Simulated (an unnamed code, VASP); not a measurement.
# GeS (GeS monolayer (from Pnma)): VASP beside the unnamed code

Aim: how closely do two programs agree when they are given the same cell, functional and k mesh? Of the first pair: The structure shown is the start of the unnamed-code relaxation below; VASP solves that cell, so the two are compared at the walk's first step.

Main program and level: unnamed code; plane waves, with VASP 6.6.1 beside it; PBE with D3(BJ).

## Step 1: The starting structure

The cell holds 4 atoms: 2 Ge and 2 S. Cell: a = 4.299 Å, b = 3.646 Å, c = 29.162 Å, α = 90.0°, β = 90.0°, γ = 90.0°. Vacuum lies along c. The height across the vacuum is the one that the program set for its solve, not the one typed.

As a file:

```cif
data_structure
_symmetry_space_group_name_H-M 'P 1'
_symmetry_Int_Tables_number 1
_cell_length_a 4.2990
_cell_length_b 3.6460
_cell_length_c 29.1621
_cell_angle_alpha 90.000
_cell_angle_beta 90.000
_cell_angle_gamma 90.000
_cell_volume 457.09
loop_
_atom_site_label
_atom_site_type_symbol
_atom_site_fract_x
_atom_site_fract_y
_atom_site_fract_z
_atom_site_occupancy
Ge1 Ge 0.00000 0.00000 0.41149 1
Ge2 Ge 0.50000 0.50000 0.50343 1
S3 S 0.87000 0.00000 0.49322 1
S4 S 0.37000 0.50000 0.42170 1
```

## Step 2: unnamed code: relaxation, PBE with D3(BJ)

The unnamed code runs on its PAW soft_1 files.

The two programs are compared at the cell with which this relaxation starts, whose forces are those of its first step.

input.yaml reads:

```yaml
crystal:
  lattice:
    - [4.299, 0.0, 0.0]
    - [0.0, 3.646, 0.0]
    - [0.0, 0.0, 26.68104]
  atoms:
    - { symbol: Ge, position: [0.0, 0.0, 0.4497576] }
    - { symbol: Ge, position: [0.5, 0.5, 0.5502424] }
    - { symbol: S, position: [0.87, 1.0, 0.5390862] }
    - { symbol: S, position: [0.37, 0.5, 0.4609138] }
  periodic: [true, true, false]
basis:
  ecutwfc: 420
  xc_grid: 2
hamiltonian:
  xc: pbe
  dispersion: d3bj
  pseudopotentials: { kind: paw, paw: { folder: soft_1 } }
kpoints:
  mp_grid: { grid: [8, 9, 1] }
scf:
  occupations: { method: fermi_dirac, width: 0.02 }
  max_iter: 80
relax:
  f_tol: 0.005
  max_steps: 60
  cell: {}
output:
  forces: true
checkpoint:
  write: "../cell.run"
  compress: false
  write_wavefunctions: false
  write_every: 100000
```

Run with:

```bash
$ dft run input.yaml --threads 32 --pin off --max-ram 84787MiB --backend cuda --events-out ev --progress --plain --runs-dir out --max-vram 78GiB
```

Output:

```text
Warning: crystal.periodic: the lattice vector that does not repeat stood 0.000° off the slab's normal, 26.681 Å along it as the deck builds it. The run solves the slab on a vector along the normal, 29 [...]
crystal.periodic: the lattice vector that does not repeat stood 0.000° off the slab's normal, 26.681 Å along it as the deck builds it. The run solves the slab on a vector along the normal, 29.162 Å lo [...]
Engine: dft, aarch64-unknown-linux-gnu
[...]
Pseudopotential: Ge, paw, valence charge 14, recommended cutoff 420 eV (normal), soft_1/Ge.paw
Pseudopotential: S, paw, valence charge 6, recommended cutoff 420 eV (normal), soft_1/S.paw
Functional definition: PBE
[...]
Crystal: 4 atoms, lattice volume = 457.091 Å³
Basis set: ecut = 420 eV, 8971 PW (Γ), exchange–correlation on 60×50×400 points (8 copies of the dense FFT grid, shifted against one another)
Bands: 24, of which v1, the nominal top of the filled ones, is band 20 counted from 1 (19 counted from 0)
[...]
Space group: Pmn21 (ITA 31), of the structure as read, at distance tolerance 7.7e-5 Å
[...]
basis re-selected at this cell: Δ(F+E_penalty+E_count) = -1.056e-4 eV, ΔP = +0.000 N/m vs the last step (what re-selecting the basis moved, of the pressure what is left beyond the Pulay correction tha [...]
SCF converged after 7 iterations
Free energy (F): -10395.917984 eV
[...]
Fermi energy:    -4.047670 eV
--- Per-component energies (eV) ---
[...]
--- Forces (eV/Å), atoms counted from 1 ---
[...]
--- 2D stress c σ (N/m, compression-positive) ---
[...]
P = ½ c Tr σ = -0.0021 N/m
--- Band table (eV; the first three rows and the last of 25) ---
[...]
--- Relaxed structure (6 steps of the walk, 6 accepted, 1 SCFs on fresh bases) ---
[...]
```

Run time: 5.9 s. Hardware: 1 × NVIDIA GB200 (shared by up to 2 runs) with 32 threads of Arm Neoverse V2, shared host; peak memory 1 GiB.

## Step 3: VASP: single point, PBE with D3(BJ), start cell, pair 1

The same cell, functional, mesh and smearing now go to VASP, with its own data sets.

Lines of VASP's logs that name or quote its potential files are left out.

INCAR reads:

```
SYSTEM = GeS
PREC = Accurate
ENCUT = 410
EDIFF = 1E-06
NELM = 120
ISMEAR = -1
SIGMA = 0.02
LREAL = .FALSE.
ALGO = Normal
GGA = PE
IVDW = 12
NBANDS = 26
LORBIT = 11
LWAVE = .FALSE.
LCHARG = .FALSE.
ISIF = 2
LDIPOL = .TRUE.
IDIPOL = 3
DIPOL = 0.5 0.5 0.457
LVHAR = .TRUE.
LASPH = .TRUE.
GGA_COMPAT = .FALSE.
EFERMI = MIDGAP
NELMDL = -8
```

POSCAR reads:

```
GeS
1.0
    4.2990000000      0.0000000000      0.0000000000
    0.0000000000      3.6460000000      0.0000000000
    0.0000000000      0.0000000000     29.1620780000
Ge S
2 2
Direct
    0.0000000000      0.0000000000      0.4114933442
    0.5000000000      0.5000000000      0.5034291109
    0.8700000000      0.0000000000      0.4932220537
    0.3700000000      0.5000000000      0.4217004015
```

KPOINTS reads:

```
Automatic mesh
0
Gamma
8 9 1
0 0 0
```

PAW data sets: Ge_d and S (PBE family, release 64).

Run with:

```bash
$ mpirun -np 1 vasp_std
```

Output:

```text
[banner, memory and clock lines left out]
running    1 mpi-ranks, on    1 nodes
 distrk:  each k-point on    1 cores,    1 groups
 distr:  one band on    1 cores,    1 groups

 POSCAR found type information on POSCAR GeS
 POSCAR found :  2 types and       4 ions
 LDA part: xc-table for (Slater+PW92), standard interpolation
 POSCAR, INCAR and KPOINTS ok, starting setup
 FFT: planning ... GRIDC
 FFT: planning ... GRID_SOFT
 FFT: planning ... GRID
 WAVECAR not read
 entering main loop
       N       E                     dE             d eps       ncg     rms          rms(c)
DAV:   1     0.272727353274E+03    0.27273E+03   -0.16608E+04  1508   0.131E+03
DAV:   2     0.240945679222E+02   -0.24863E+03   -0.24416E+03  1766   0.271E+02
DAV:   3    -0.169704213980E+02   -0.41065E+02   -0.40800E+02  1920   0.128E+02
DAV:   4    -0.186083499582E+02   -0.16379E+01   -0.16320E+01  1596   0.312E+01
DAV:   5    -0.186759872203E+02   -0.67637E-01   -0.67521E-01  1996   0.626E+00
DAV:   6    -0.186777132522E+02   -0.17260E-02   -0.17258E-02  2008   0.801E-01
DAV:   7    -0.186777529044E+02   -0.39652E-04   -0.39652E-04  2050   0.115E-01
DAV:   8    -0.186777547746E+02   -0.18703E-05   -0.18703E-05  2022   0.239E-02    0.888E+00
DAV:   9    -0.181890201028E+02    0.48873E+00   -0.14135E+00  1772   0.635E+00    0.597E+00
DAV:  10    -0.181723265265E+02    0.16694E-01   -0.37796E-01  1768   0.291E+00    0.119E+00
DAV:  11    -0.181602170635E+02    0.12109E-01   -0.67371E-02  1716   0.172E+00    0.285E-01
DAV:  12    -0.181578150810E+02    0.24020E-02   -0.83470E-03  1652   0.666E-01    0.124E-01
DAV:  13    -0.181575312934E+02    0.28379E-03   -0.55824E-04  1888   0.140E-01    0.628E-02
DAV:  14    -0.181568842341E+02    0.64706E-03   -0.64518E-04  1696   0.900E-02    0.264E-02
[...]
DAV:  19    -0.181576459691E+02   -0.56972E-04   -0.13027E-06  1338   0.596E-03    0.258E-03
DAV:  20    -0.181577357768E+02   -0.89808E-04   -0.52030E-06  1260   0.701E-03    0.250E-03
DAV:  21    -0.181577530243E+02   -0.17248E-04   -0.44598E-07  1242   0.316E-03    0.158E-03
DAV:  22    -0.181577785571E+02   -0.25533E-04   -0.13166E-06  1202   0.347E-03    0.148E-03
DAV:  23    -0.181577849232E+02   -0.63662E-05   -0.17513E-07  1242   0.178E-03    0.911E-04
DAV:  24    -0.181577908970E+02   -0.59738E-05   -0.20302E-07  1154   0.163E-03    0.656E-04
DAV:  25    -0.181577930586E+02   -0.21616E-05   -0.40575E-08  1188   0.983E-04    0.404E-04
DAV:  26    -0.181577938683E+02   -0.80970E-06   -0.13061E-08  1122   0.761E-04
   1 F= -.19043753E+02 E0= -.19043753E+02  d E =-.840066E-17
```

Parts of OUTCAR (step 3):

```text
ion  position               nearest neighbor table
   1  0.000  0.000  0.411-   4 2.44   4 2.44   3 2.45
   2  0.500  0.500  0.503-   3 2.44   3 2.44   4 2.45
   3  0.870  0.000  0.493-   2 2.44   2 2.44   1 2.45
   4  0.370  0.500  0.422-   1 2.44   1 2.44   2 2.45

  LATTYP: Found a simple orthorhombic cell.
 ALAT       =     3.6460000000
 B/A-ratio  =     1.1791003840
 C/A-ratio  =     7.9983757543

 Subroutine GETGRP returns: Found  4 space group operations
 (whereof  2 operations were pure point group operations)

The static configuration has the point symmetry C_1h.
 The point group associated with its full space group is C_2v.

 Found     25 irreducible k-points:

   k-points           NKPTS =     25   k-points in BZ     NKDIM =     25   number of bands    NBANDS=     26

   dimension x,y,z NGX =    28 NGY =   24 NGZ =  196
   dimension x,y,z NGXF=    56 NGYF=   48 NGZF=  392

   ENCUT  =  410.0 eV  30.13 Ry    5.49 a.u.   7.10  6.02 48.15*2*pi/ulx,y,z

   NELECT =      40.0000    total number of electrons

 k-points in reciprocal lattice and weights: Automatic mesh
   0.00000000  0.00000000  0.00000000       0.014
   0.12500000  0.00000000  0.00000000       0.028
   0.25000000  0.00000000  0.00000000       0.028
   0.37500000  0.00000000  0.00000000       0.028
   0.50000000  0.00000000  0.00000000       0.014
   0.00000000  0.11111111  0.00000000       0.028
   0.12500000  0.11111111  0.00000000       0.056
   0.25000000  0.11111111  0.00000000       0.056
   0.37500000  0.11111111  0.00000000       0.056
[...]
0.37500000  0.44444444  0.00000000       0.056
   0.50000000  0.44444444  0.00000000       0.028

 dipolmoment           0.000000      0.000000     -0.000000 electrons x Angstroem

 average (electrostatic) potential at core
       1 -81.9878       2 -81.9878       3 -94.4234       4 -94.4234

 E-fermi :  -2.3716

 k-point     1 :       0.0000    0.0000    0.0000
  band No.  band energies     occupation
    ...
     16      -6.6439      2.00000
     17      -6.2048      2.00000
     18      -4.8286      2.00000
     19      -4.7642      2.00000
     20      -3.0964      2.00000
     21      -1.6468      0.00000
     22      -0.3128      0.00000
     23       0.3885      0.00000
     24       1.0817      0.00000
     25       1.4887      0.00000
    ...

 k-point     2 :       0.1250    0.0000    0.0000
  band No.  band energies     occupation
    ...
     16      -6.3483      2.00000
     17      -6.1293      2.00000
     18      -4.8298      2.00000
     19      -4.3724      2.00000
     20      -3.3553      2.00000
     21      -1.4393      0.00000
     22      -0.2009      0.00000
     23       0.0673      0.00000
     24       1.1960      0.00000
     25       1.2194      0.00000
    ...

 k-point     3 :       0.2500    0.0000    0.0000
  band No.  band energies     occupation
    ...
     16      -5.9149      2.00000
     17      -5.7002      2.00000
     18      -4.8639      2.00000
     19      -3.8817      2.00000
     20      -3.5924      2.00000
     21      -0.9808      0.00000
     22      -0.6497      0.00000
     23      -0.0142      0.00000
     24       0.7345      0.00000
     25       1.4471      0.00000
    ...

 Edisp (eV)   -0.88596

  Total       0.56521     0.24130    -0.74730     0.00000     0.00000     0.00000
  in kB       1.98115     0.84581    -2.61941     0.00000     0.00000     0.00000
  external pressure =        0.07 kB  Pullay stress =        0.00 kB

  energy-cutoff  :      410.00
  volume of cell :      457.09
      direct lattice vectors                 reciprocal lattice vectors
     4.299000000  0.000000000  0.000000000     0.232612235  0.000000000  0.000000000
     0.000000000  3.646000000  0.000000000     0.000000000  0.274273176  0.000000000
     0.000000000  0.000000000 29.162078000     0.000000000  0.000000000  0.034291109

 POSITION                                       TOTAL-FORCE (eV/Angst)
 -----------------------------------------------------------------------------------
      0.00000      0.00000     12.00000        -0.186279      0.000000      0.148010
      2.14950      1.82300     14.68104        -0.186279      0.000000     -0.148010
      3.74013      0.00000     14.38338         0.186279      0.000000     -0.105053
      1.59063      1.82300     12.29766         0.186279      0.000000      0.105053
 -----------------------------------------------------------------------------------
    total drift:                                0.000585      0.000000     -0.000605

  FREE ENERGIE OF THE ION-ELECTRON SYSTEM (eV)
  ---------------------------------------------------
  free  energy   TOTEN  =       -19.0437528118 eV

  energy  without entropy=      -19.0437528118  energy(sigma->0) =      -19.04375281

 vacuum level on the upper side and lower side of the slab         1.738         1.738

 total charge
# of ion       s       p       d       tot
------------------------------------------
    1        1.314   0.809  10.033  12.156
    2        1.314   0.809  10.033  12.156
    3        1.351   2.349   0.000   3.700
    4        1.351   2.349   0.000   3.700
--------------------------------------------------
tot          5.330   6.314  20.067  31.712

[... 3 further parts left out ...]
```

## Step 4: Comparison

Known differences besides the potentials themselves: the unnamed code cuts the interaction across the vacuum, VASP repeats the sheet with a dipole correction (LDIPOL); the cutoff is 420 eV in the unnamed code and 410 eV in VASP. Total energies have different zeros and are not compared.

Forces (eV/Å; atoms numbered as in POSCAR):

| atom | unnamed code x, y, z | VASP x, y, z |
| --- | --- | --- |
| Ge1 | -0.183, 0.000, 0.144 | -0.186, 0.000, 0.148 |
| Ge2 | -0.183, 0.000, -0.144 | -0.186, 0.000, -0.148 |
| S3 | 0.183, 0.000, -0.105 | 0.186, 0.000, -0.105 |
| S4 | 0.183, 0.000, 0.105 | 0.186, 0.000, 0.105 |

The forces differ by 2.2 meV/Å r.m.s., which is 1.7 % of the r.m.s. force of 0.131 eV/Å (both taken over all components). Where the cell holds vacuum, a pressure given here is an average over it and none of the material.

## Step 5: unnamed code: relaxation, PBE with D3(BJ)

This run makes the geometry at which the two programs are then compared.

The structure compared here is the end of the unnamed-code relaxation.

This is the run of step 2 again, met here at its other cell.

## Step 6: VASP: single point, PBE with D3(BJ), relaxed cell, pair 2

The same cell, functional, mesh and smearing now go to VASP, with its own data sets.

INCAR is that of step 3.

POSCAR reads:

```
GeS
1.0
    4.2851835135      0.0000000000      0.0000000000
    0.0000000000      3.6862180799      0.0000000000
    0.0000000000      0.0000000000     29.1620779364
Ge S
2 2
Direct
    0.9928476268      0.0000000000      0.4135840319
    0.4928476268      0.5000000000      0.5013384252
    0.8771523732      0.0000000000      0.4944123822
    0.3771523732      0.5000000000      0.4205100749
```

KPOINTS is that of step 3.

Run with:

```bash
$ mpirun -np 1 vasp_std
```

Output:

```text
[... set-up lines as in an earlier step ...]
 entering main loop
       N       E                     dE             d eps       ncg     rms          rms(c)
DAV:   1     0.281677026092E+03    0.28168E+03   -0.16480E+04  1500   0.133E+03
DAV:   2     0.252681295770E+02   -0.25641E+03   -0.25090E+03  1816   0.278E+02
DAV:   3    -0.170148837094E+02   -0.42283E+02   -0.41992E+02  1890   0.130E+02
DAV:   4    -0.186307121680E+02   -0.16158E+01   -0.16098E+01  1626   0.313E+01
[...]
DAV:  24    -0.181807357215E+02   -0.67894E-05   -0.21798E-07  1146   0.132E-03    0.259E-04
DAV:  25    -0.181807374563E+02   -0.17348E-05   -0.24893E-08  1170   0.719E-04    0.179E-04
DAV:  26    -0.181807381959E+02   -0.73960E-06   -0.59474E-09  1012   0.463E-04
   1 F= -.19062155E+02 E0= -.19062155E+02  d E =-.730729E-19
```

Parts of OUTCAR (step 6):

```text
 Edisp (eV)   -0.88142

  Total      -0.11534    -0.13735    -0.16332     0.00000     0.00000     0.00000
  in kB      -0.40117    -0.47773    -0.56805     0.00000     0.00000     0.00000
  external pressure =       -0.48 kB  Pullay stress =        0.00 kB

 POSITION                                       TOTAL-FORCE (eV/Angst)
 -----------------------------------------------------------------------------------
      4.25453      0.00000     12.06097        -0.001663      0.000000      0.010054
      2.11194      1.84311     14.62007        -0.001663      0.000000     -0.010054
      3.75876      0.00000     14.41809         0.001663      0.000000     -0.002569
      1.61617      1.84311     12.26295         0.001663      0.000000      0.002569
 -----------------------------------------------------------------------------------
    total drift:                               -0.000342      0.000000     -0.000357

  FREE ENERGIE OF THE ION-ELECTRON SYSTEM (eV)
  ---------------------------------------------------
  free  energy   TOTEN  =       -19.0621546589 eV

  energy  without entropy=      -19.0621546589  energy(sigma->0) =      -19.06215466

[... 1 part as in an earlier step ...]

[... 2 further parts left out ...]
[key lines of the parts left out:]
E-fermi :  -2.3060
```

## Step 7: Comparison

Compared:

| quantity | unnamed code | VASP | difference |
| --- | --- | --- | --- |
| gap on the k mesh (eV) | 1.652 | 1.654 | -0.002 |

The largest component of a force difference here is 6 meV/Å. A gap on the mesh is an upper bound, since the band edges may lie between its points. Where the cell holds vacuum, a pressure given here is an average over it and none of the material.

## Step 8: Summary of results

```json
{"r.m.s. force difference (single point, PBE with D3(BJ), start cell, pair 1)": "2.2 meV/Å", "difference in gap on the k mesh (single point, PBE with D3(BJ), relaxed cell, pair 2)": "-0.0021 eV"}
```

What this shows: The r.m.s. force difference is 2.2 meV/Å (single point, PBE with D3(BJ), start cell, pair 1), within the 12 meV/Å picked in this series as the mark of a large difference. How closely two codes agree says nothing of how well the functional describes the real material.

[Lines on the potential files, build, host, timing and source positions are cut from VASP's logs without a mark.]

[Logs are printed without paths, hosts, clocks, repeated set-up lines and the standing remarks that a program may print on its own settings, such as how far it seeks lower states.]

[Hosts, paths, dates, database ids (printed as entryN), source tags and the programs' standing remarks are cut or masked in the printed files.]

[VASP runs that did not converge can be left out without a line of their own.]
